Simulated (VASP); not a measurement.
# Sb2Os: cell size against the level of theory, part 2 of 3

Which functional gives the lattice of Sb2Os as experiment finds it, and is a dearer one worth its cost? The start is a cell from a database of measured crystal structures.

VASP 6.6.1, plane waves and PAW; the level of theory is named at each step.

So far. Step 2 (Relaxation with PBEsol): It ends with a largest force of 0.004 eV/Å and a pressure of 0.01 GPa. The volume lies +0.2 % from that of the database's start. The conventional cell has a = 5.958, b = 6.687 and c = 3.203 Å.

**3. Relaxation with LDA**

This step: LDA; plane waves and PAW (Sb, Os) (VASP 6.6.1).

LDA, the lowest rung, knows the local density alone.

Contents of INCAR:

```
SYSTEM = Sb2Os
PREC = Accurate
ENCUT = 520
EDIFF = 1E-06
NELM = 100
ISMEAR = -1
SIGMA = 0.05
LREAL = .FALSE.
ALGO = Normal
GGA = CA
NBANDS = 24
LASPH = .TRUE.
LORBIT = 11
LWAVE = .FALSE.
LCHARG = .FALSE.
KPAR = 2
IBRION = 2
NSW = 60
ISIF = 3
EDIFFG = -0.01
```

Contents of POSCAR:

```
Sb2Os
1.0
    5.9381000000      0.0000000000      0.0000000000
    0.0000000000      6.6961000000      0.0000000000
    0.0000000000      0.0000000000      3.2044000000
Sb Os
4 2
Direct
    0.1804500000      0.3588900000      0.0000000000
    0.8195500000      0.6411100000      0.0000000000
    0.6804500000      0.1411100000      0.5000000000
    0.3195500000      0.8588900000      0.5000000000
    0.0000000000      0.0000000000      0.0000000000
    0.5000000000      0.5000000000      0.5000000000
```

Contents of KPOINTS:

```
Automatic mesh
0
Gamma
4 4 7
0 0 0
```

The projector-augmented-wave data sets are Sb and Os (PBE family, release 64).

Run with:

```sh
$ mpirun -np 2 vasp_std
```

The program printed:

```text
[banner, memory and clock lines left out]
running    2 mpi-ranks, on    1 nodes
 distrk:  each k-point on    1 cores,    2 groups
 distr:  one band on    1 cores,    1 groups

 POSCAR found type information on POSCAR SbOs
 POSCAR found :  2 types and       6 ions
 [... a notice as in an earlier step ...]

 LDA part: xc-table for (Slater(with rela. corr.)+CA(PZ))
 , standard interpolation
 POSCAR, INCAR and KPOINTS ok, starting setup
 FFT: planning ... GRIDC
 FFT: planning ... GRID_SOFT
 FFT: planning ... GRID
 WAVECAR not read
 entering main loop
       N       E                     dE             d eps       ncg     rms          rms(c)
DAV:   1     0.215049587647E+03    0.21505E+03   -0.13783E+04  1728   0.127E+03
DAV:   2    -0.265641266150E+02   -0.24161E+03   -0.23030E+03  2064   0.301E+02
DAV:   3    -0.457678322033E+02   -0.19204E+02   -0.18799E+02  2320   0.845E+01
DAV:   4    -0.461934257760E+02   -0.42559E+00   -0.42336E+00  2120   0.137E+01
DAV:   5    -0.462052920471E+02   -0.11866E-01   -0.11857E-01  2352   0.208E+00    0.182E+01
DAV:   6    -0.453578591569E+02    0.84743E+00   -0.21341E+00  2720   0.937E+00    0.695E+00
DAV:   7    -0.450937146135E+02    0.26414E+00   -0.10187E+00  2432   0.648E+00    0.529E+00
DAV:   8    -0.449990059298E+02    0.94709E-01   -0.29563E-01  2376   0.412E+00    0.312E-01
DAV:   9    -0.449991802884E+02   -0.17436E-03   -0.18301E-02  2168   0.749E-01    0.241E-01
DAV:  10    -0.449987845433E+02    0.39575E-03   -0.11998E-03  2048   0.223E-01    0.110E-01
DAV:  11    -0.449987507301E+02    0.33813E-04   -0.18123E-04  2432   0.751E-02    0.446E-02
DAV:  12    -0.449987476106E+02    0.31195E-05   -0.11448E-05  2416   0.194E-02    0.963E-03
DAV:  13    -0.449987474143E+02    0.19632E-06   -0.10369E-06  1184   0.646E-03
   1 F= -.44998747E+02 E0= -.44998465E+02  d E =-.449987E+02
 curvature:   0.00 expect dE= 0.000E+00 dE for cont linesearch  0.000E+00
 trial: gam= 0.00000 g(F)=  0.589E-02 g(S)=  0.296E-01 ort = 0.000E+00 (trialstep = 0.100E+01)
 search vector abs. value=  0.355E-01
 bond charge predicted
       N       E                     dE             d eps       ncg     rms          rms(c)
DAV:   1    -0.450783995718E+02   -0.79652E-01   -0.20760E+00  1776   0.795E+00    0.281E+00
DAV:   2    -0.450052419124E+02    0.73158E-01   -0.39939E-01  2472   0.463E+00    0.625E-01
DAV:   3    -0.449913164534E+02    0.13925E-01   -0.59699E-02  2416   0.187E+00    0.557E-01
DAV:   4    -0.449874816132E+02    0.38348E-02   -0.15786E-02  1960   0.622E-01    0.123E-01
DAV:   5    -0.449872759108E+02    0.20570E-03   -0.12173E-03  2392   0.277E-01    0.110E-01
DAV:   6    -0.449872824751E+02   -0.65644E-05   -0.87414E-05  2128   0.568E-02    0.189E-02
DAV:   7    -0.449872790821E+02    0.33930E-05   -0.18487E-05  2600   0.346E-02    0.617E-03
DAV:   8    -0.449872790625E+02    0.19596E-07   -0.15742E-06  1144   0.856E-03
   2 F= -.44987279E+02 E0= -.44986983E+02  d E =0.114684E-01
[...]
3 F= -.45005610E+02 E0= -.45005324E+02  d E =-.686227E-02
[...]
4 F= -.45007266E+02 E0= -.45006981E+02  d E =-.165660E-02
[...]
5 F= -.45007274E+02 E0= -.45006989E+02  d E =-.166451E-02
[...]
6 F= -.45007430E+02 E0= -.45007146E+02  d E =-.155415E-03
 trial-energy change:   -0.000155  1 .order   -0.000154   -0.000555    0.000247
 step:   0.6154(harm=  0.6154)  dis= 0.00106  next Energy=   -45.007466 (dE=-0.192E-03)
 bond charge predicted
       N       E                     dE             d eps       ncg     rms          rms(c)
DAV:   1    -0.450074942697E+02   -0.64546E-04   -0.21726E-03  1808   0.270E-01    0.275E-02
DAV:   2    -0.450074763756E+02    0.17894E-04   -0.81675E-05  2240   0.583E-02    0.168E-02
DAV:   3    -0.450074675160E+02    0.88595E-05   -0.22114E-05  2152   0.270E-02    0.384E-03
DAV:   4    -0.450074677175E+02   -0.20148E-06   -0.31061E-06  1616   0.121E-02
   7 F= -.45007468E+02 E0= -.45007183E+02  d E =-.193522E-03
 curvature:  -0.37 expect dE=-0.110E-04 dE for cont linesearch -0.173E-07
 trial: gam= 0.04174 g(F)=  0.399E-05 g(S)=  0.259E-04 ort = 0.592E-05 (trialstep = 0.835E+00)
 search vector abs. value=  0.316E-04
 reached required accuracy - stopping structural energy minimisation
```

It took 78 s on 2 MPI ranks of Intel Xeon 6975P-C (Granite Rapids), shared host; peak memory 0.5 GiB; 2.6 min of CPU time.

Parts of OUTCAR (step 3):

```text
 Found     36 irreducible k-points:

   NELECT =      36.0000    total number of electrons

 E-fermi :   8.7548

 k-point     1 :       0.0000    0.0000    0.0000
  band No.  band energies     occupation
    ...
     14       6.8836      2.00000
     15       7.4238      2.00000
     16       8.1343      1.99999
     17       8.1715      1.99998
     18       8.1734      1.99998
     19      10.8129      0.00000
     20      11.0961      0.00000
     21      12.0489      0.00000
     22      12.5408      0.00000
     23      13.0961      0.00000
    ...

 k-point     2 :       0.2500    0.0000    0.0000
  band No.  band energies     occupation
    ...
     14       6.9117      2.00000
     15       7.9014      2.00000
     16       7.9678      2.00000
     17       8.0614      2.00000
     18       8.1179      1.99999
     19      11.1281      0.00000
     20      11.4057      0.00000
     21      11.5611      0.00000
     22      12.4647      0.00000
     23      13.4814      0.00000
    ...

  Total       -0.0317221     -0.0010482      0.0470021      0.0000000      0.0000000      0.0000000
  in kB       -0.4021971     -0.0132898      0.5959288      0.0000000      0.0000000      0.0000000
  external PRESSURE =       0.0601473 kB  Pullay stress =       0.0000000 kB

  energy-cutoff  :      520.00
  volume of cell :      126.37
      direct lattice vectors                 reciprocal lattice vectors
     5.936680726  0.000000000  0.000000000     0.168444295 -0.000000000  0.000000000
     0.000000000  6.664505469  0.000000000    -0.000000000  0.150048643  0.000000000
     0.000000000  0.000000000  3.193904783     0.000000000  0.000000000  0.313096372

 POSITION                                       TOTAL-FORCE (eV/Angst)
 -----------------------------------------------------------------------------------
      1.07584      2.38286      0.00000         0.000660     -0.004500      0.000000
      4.86084      4.28165      0.00000        -0.000660      0.004500     -0.000000
      4.04418      0.94940      1.59695         0.000660      0.004500      0.000000
      1.89250      5.71511      1.59695        -0.000660     -0.004500     -0.000000
      0.00000      0.00000      0.00000        -0.000000      0.000000      0.000000
      2.96834      3.33225      1.59695        -0.000000      0.000000      0.000000
 -----------------------------------------------------------------------------------
    total drift:                               -0.000000      0.000000     -0.000000

  FREE ENERGIE OF THE ION-ELECTRON SYSTEM (eV)
  ---------------------------------------------------
  free  energy   TOTEN  =       -45.0074677175 eV

  energy  without entropy=      -45.0068989451  energy(sigma->0) =      -45.00718333

 total charge
# of ion       s       p       d       tot
------------------------------------------
    1        1.146   1.272   0.079   2.497
    2        1.146   1.272   0.079   2.497
    3        1.146   1.272   0.079   2.497
    4        1.146   1.272   0.079   2.497
    5        0.549   0.585   6.266   7.400
    6        0.549   0.585   6.266   7.400
--------------------------------------------------
tot          5.682   6.257  12.846  24.786

[... 9 parts as in an earlier step ...]

[... 5 further parts left out ...]
```

CONTCAR:

```
Sb2Os
   1.00000000000000
     5.9366807257597554    0.0000000000000000    0.0000000000000000
     0.0000000000000000    6.6645054685039948    0.0000000000000000
     0.0000000000000000    0.0000000000000000    3.1939047828218974
  Sb              Os
     4     2
Direct
     0.1812186139598212    0.3575445115473879    0.0000000000000000
     0.8187813860401789    0.6424554884526121    0.0000000000000000
     0.6812186139598211    0.1424554884526121    0.5000000000000000
     0.3187813860401788    0.8575445115473879    0.5000000000000000
     0.0000000000000000    0.0000000000000000    0.0000000000000000
     0.5000000000000000    0.5000000000000000    0.5000000000000000
```

The PAW data sets were made with PBE, though LDA sets exist; this is a small mismatch.

Relaxation path:

```tsv
step	energy less that of the first step (eV)	largest force (eV/Å)	pressure (GPa)	volume (Å³)
1	0.0000	0.1747	-1.30	127.41
2	0.0115	0.0182	2.83	124.26
3	-0.0069	0.1090	0.21	126.20
4	-0.0085	0.0321	-0.02	126.39
5	-0.0085	0.0289	-0.04	126.40
6	-0.0087	0.0118	0.03	126.35
7	-0.0087	0.0045	0.01	126.37
```

```tsv
conventional cell, symmetrised	before	after	change
a (Å)	5.938	5.937	-0.0 %
b (Å)	6.696	6.665	-0.5 %
c (Å)	3.204	3.194	-0.3 %
volume (Å³/atom)	21.24	21.06	-0.8 %
```

The atoms that moved most (Å, as changes of fractional coordinates times the final cell):

```tsv
atom	dx	dy	dz	length
Sb4	-0.005	-0.009	0.000	0.010
Sb2	-0.005	0.009	0.000	0.010
Sb1	0.005	-0.009	0.000	0.010
Sb3	0.005	0.009	0.000	0.010
```

Final coordinates:

```
Sb Os
1.0
     5.93668    0.00000    0.00000
     0.00000    6.66451    0.00000
     0.00000    0.00000    3.19390
Sb Os
4 2
Cartesian
  1.0758 2.3829 0.0000
  4.8608 4.2816 0.0000
  4.0442 0.9494 1.5970
  1.8925 5.7151 1.5970
  0.0000 0.0000 0.0000
  2.9683 3.3323 1.5970
```

Numbers from this step:

```yaml
free_energy_toten: -45.01 eV
energy_at_zero_smearing: -45.01 eV
fermi_energy: 8.755 eV
pressure: 0.006015 GPa
scf_cycles_over_all_ionic_steps: 46
gap_on_the_k_mesh: 0.4184 eV
least_direct_gap_on_the_k_mesh: 0.7780 eV
```

It ends at 21.06 Å³/atom, -0.8 % from the start, with 0.01 GPa left. The conventional cell has a = 5.937, b = 6.665 and c = 3.194 Å.

**4. Relaxation with PBE**

This step: PBE; plane waves and PAW (Sb, Os) (VASP 6.6.1).

PBE, the usual starting point, adds the gradient of the density.

INCAR, as its differences from that of step 3:

```diff
@@ -9,3 +9,3 @@
 ALGO = Normal
-GGA = CA
+GGA = PE
 NBANDS = 24
```

POSCAR is that of step 3.

KPOINTS is that of step 3.

Run with:

```sh
$ mpirun -np 2 vasp_std
```

The program printed:

```text
[banner, memory and clock lines left out]
running    2 mpi-ranks, on    1 nodes
[...]
LDA part: xc-table for (Slater+PW92), standard interpolation
 POSCAR, INCAR and KPOINTS ok, starting setup
[...]
entering main loop
       N       E                     dE             d eps       ncg     rms          rms(c)
DAV:   1     0.220227519014E+03    0.22023E+03   -0.13777E+04  1728   0.127E+03
DAV:   2    -0.205022433821E+02   -0.24073E+03   -0.22940E+03  2064   0.300E+02
DAV:   3    -0.395207885390E+02   -0.19019E+02   -0.18641E+02  2344   0.841E+01
DAV:   4    -0.399306714603E+02   -0.40988E+00   -0.40816E+00  2096   0.137E+01
[...]
DAV:  11    -0.390520411874E+02   -0.20365E-04   -0.13713E-04  2328   0.640E-02    0.379E-02
DAV:  12    -0.390520423710E+02   -0.11836E-05   -0.10469E-05  2224   0.183E-02    0.690E-03
DAV:  13    -0.390520420972E+02    0.27375E-06   -0.14695E-06  1208   0.817E-03
   1 F= -.39052042E+02 E0= -.39051832E+02  d E =-.390520E+02
[... from here on, the cycles between the ionic steps are left out ...]
   2 F= -.38909389E+02 E0= -.38909076E+02  d E =0.142653E+00
   3 F= -.39124168E+02 E0= -.39123949E+02  d E =-.721259E-01
   4 F= -.39124195E+02 E0= -.39123976E+02  d E =-.721525E-01
   5 F= -.39127075E+02 E0= -.39126838E+02  d E =-.288041E-02
   6 F= -.39127313E+02 E0= -.39127068E+02  d E =-.311881E-02
   7 F= -.39127662E+02 E0= -.39127406E+02  d E =-.348413E-03
   8 F= -.39127737E+02 E0= -.39127484E+02  d E =-.423806E-03
[...]
reached required accuracy - stopping structural energy minimisation
```

It took 1.8 min on 2 MPI ranks; peak memory 0.59 GiB; 3.5 min of CPU time.

Parts of OUTCAR (step 4):

```text
  Total        0.0191517     -0.0274775     -0.0460627     -0.0000000      0.0000000      0.0000000
  in kB        0.2321666     -0.3330969     -0.5583966     -0.0000000      0.0000000      0.0000000
  external PRESSURE =      -0.2197756 kB  Pullay stress =       0.0000000 kB

 POSITION                                       TOTAL-FORCE (eV/Angst)
 -----------------------------------------------------------------------------------
      1.09218      2.41774      0.00000         0.004758      0.000769      0.000000
      4.91838      4.34255      0.00000        -0.004758     -0.000769     -0.000000
      4.09747      0.96240      1.62632         0.004758     -0.000769     -0.000000
      1.91310      5.79788      1.62632        -0.004758      0.000769      0.000000
      0.00000      0.00000      0.00000         0.000000      0.000000      0.000000
      3.00528      3.38014      1.62632         0.000000      0.000000      0.000000
 -----------------------------------------------------------------------------------
    total drift:                               -0.000000     -0.000000      0.000000

  FREE ENERGIE OF THE ION-ELECTRON SYSTEM (eV)
  ---------------------------------------------------
  free  energy   TOTEN  =       -39.1277371991 eV

  energy  without entropy=      -39.1272314251  energy(sigma->0) =      -39.12748431

[... 2 parts as in an earlier step ...]

[... 2 further parts left out ...]
[key lines of the parts left out:]
E-fermi :   8.4429
```

Relaxation path:

```tsv
step	energy less that of the first step (eV)	largest force (eV/Å)	pressure (GPa)	volume (Å³)
1	0.0000	0.1638	5.19	127.41
2	0.1427	0.3241	-7.38	140.53
3	-0.0721	0.1350	-0.10	132.02
4	-0.0722	0.1337	-0.01	131.92
5	-0.0750	0.0666	0.02	132.03
6	-0.0753	0.0473	0.04	132.07
7	-0.0756	0.0131	-0.05	132.21
8	-0.0757	0.0048	-0.02	132.17
```

```tsv
conventional cell, symmetrised	before	after	change
a (Å)	5.938	6.011	+1.2 %
b (Å)	6.696	6.760	+1.0 %
c (Å)	3.204	3.253	+1.5 %
volume (Å³/atom)	21.24	22.03	+3.7 %
```

The atoms that moved most (Å, as changes of fractional coordinates times the final cell):

```tsv
atom	dx	dy	dz	length
Sb1	0.008	-0.008	0.000	0.011
Sb2	-0.008	0.008	0.000	0.011
Sb4	-0.008	-0.008	0.000	0.011
Sb3	0.008	0.008	0.000	0.011
```

Final coordinates:

```xyz
6
Lattice="6.0106 0.0000 0.0000 0.0000 6.7603 0.0000 0.0000 0.0000 3.2526" Properties=species:S:1:pos:R:3 pbc="T T T"
Sb    1.0922    2.4177    0.0000
Sb    4.9184    4.3425    0.0000
Sb    4.0975    0.9624    1.6263
Sb    1.9131    5.7979    1.6263
Os    0.0000    0.0000    0.0000
Os    3.0053    3.3801    1.6263
```

It ends at 22.03 Å³/atom, +3.7 % from the start, with -0.02 GPa left. The conventional cell has a = 6.011, b = 6.760 and c = 3.253 Å.

**5. Relaxation with r2SCAN**

This step: r2SCAN; plane waves and PAW (Sb, Os) (VASP 6.6.1).

r2SCAN adds the kinetic-energy density, costs more than a GGA and is run with LASPH.

INCAR, as its differences from that of step 4:

```diff
@@ -9,5 +9,5 @@
 ALGO = Normal
-GGA = PE
+METAGGA = R2SCAN
+LASPH = .TRUE.
 NBANDS = 24
-LASPH = .TRUE.
 LORBIT = 11
```

POSCAR is that of step 4.

KPOINTS is that of step 4.

Run with:

```sh
$ mpirun -np 2 vasp_std
```

The program printed:

```text
[banner, memory and clock lines left out]
running    2 mpi-ranks, on    1 nodes
[...]
[... a notice as in an earlier step ...]

 LDA part: xc-table for (None), standard interpolation
 POSCAR, INCAR and KPOINTS ok, starting setup
[...]
entering main loop
       N       E                     dE             d eps       ncg     rms          rms(c)
DAV:   1     0.588491878799E+02    0.58849E+02   -0.14368E+04  1728   0.133E+03
DAV:   2    -0.193161596776E+03   -0.25201E+03   -0.24003E+03  2056   0.313E+02
DAV:   3    -0.213363471814E+03   -0.20202E+02   -0.19770E+02  2328   0.886E+01
DAV:   4    -0.213807506162E+03   -0.44403E+00   -0.44205E+00  2056   0.145E+01
[...]
DAV:  12    -0.209271114569E+03   -0.35503E-05   -0.35684E-05  2320   0.342E-02    0.560E-03
DAV:  13    -0.209271113408E+03    0.11607E-05   -0.19952E-06  1488   0.102E-02    0.302E-03
DAV:  14    -0.209271113489E+03   -0.80348E-07   -0.56135E-07  1064   0.767E-03
   1 F= -.20927111E+03 E0= -.20927107E+03  d E =-.209271E+03
[... from here on, the cycles between the ionic steps are left out ...]
   2 F= -.20922452E+03 E0= -.20922447E+03  d E =0.465933E-01
   3 F= -.20929250E+03 E0= -.20929246E+03  d E =-.213906E-01
   4 F= -.20929557E+03 E0= -.20929552E+03  d E =-.306340E-02
   5 F= -.20929572E+03 E0= -.20929566E+03  d E =-.321388E-02
   6 F= -.20929592E+03 E0= -.20929587E+03  d E =-.205413E-03
   7 F= -.20929597E+03 E0= -.20929591E+03  d E =-.248361E-03
   8 F= -.20929600E+03 E0= -.20929595E+03  d E =-.367834E-04
 trial-energy change:   -0.000037  1 .order   -0.000037   -0.000065   -0.000009
 step:   1.0081(harm=  1.0081)  dis= 0.00057  next Energy=  -209.296004 (dE=-0.378E-04)
 reached required accuracy - stopping structural energy minimisation
```

Run time: 5 min. Hardware: 2 MPI ranks; peak memory 0.61 GiB.

Parts of OUTCAR (step 5):

```text
  Total        0.0063328     -0.0119995     -0.0042978      0.0000000      0.0000000      0.0000000
  in kB        0.0780321     -0.1478571     -0.0529576      0.0000000      0.0000000      0.0000000
  external PRESSURE =      -0.0409276 kB  Pullay stress =       0.0000000 kB

 POSITION                                       TOTAL-FORCE (eV/Angst)
 -----------------------------------------------------------------------------------
      1.08631      2.41002      0.00000         0.001234      0.001599      0.000000
      4.88035      4.31166      3.24207        -0.001234     -0.001599      0.000000
      4.06964      0.95082      1.62104         0.001234     -0.001599      0.000000
      1.89702      5.77085      1.62104        -0.001234      0.001599      0.000000
      0.00000      6.72168      0.00000        -0.000000     -0.000000      0.000000
      2.98333      3.36084      1.62104         0.000000     -0.000000      0.000000
 -----------------------------------------------------------------------------------
    total drift:                               -0.000000     -0.000000     -0.000000

  FREE ENERGIE OF THE ION-ELECTRON SYSTEM (eV)
  ---------------------------------------------------
  free  energy   TOTEN  =      -209.2960031367 eV

  energy  without entropy=     -209.2958918347  energy(sigma->0) =     -209.29594749

[... 2 parts as in an earlier step ...]

[... 2 further parts left out ...]
[key lines of the parts left out:]
E-fermi :   8.5658
```

[end of part 2 of 3]

[Lines on the potential files, build, host, timing and source positions are cut from VASP's logs without a mark.]

[Logs are printed without paths, hosts, clocks, repeated set-up lines and the standing remarks that a program may print on its own settings, such as how far it seeks lower states.]

[Hosts, paths, dates, database ids (printed as entryN), source tags and the programs' standing remarks are cut or masked in the printed files.]

[A measured line is paired with the nearest computed mode of its activity, which favours agreement.]

[In band tables of VASP the shares of atoms and orbitals are scaled to a sum of 1 inside the atoms' spheres.]
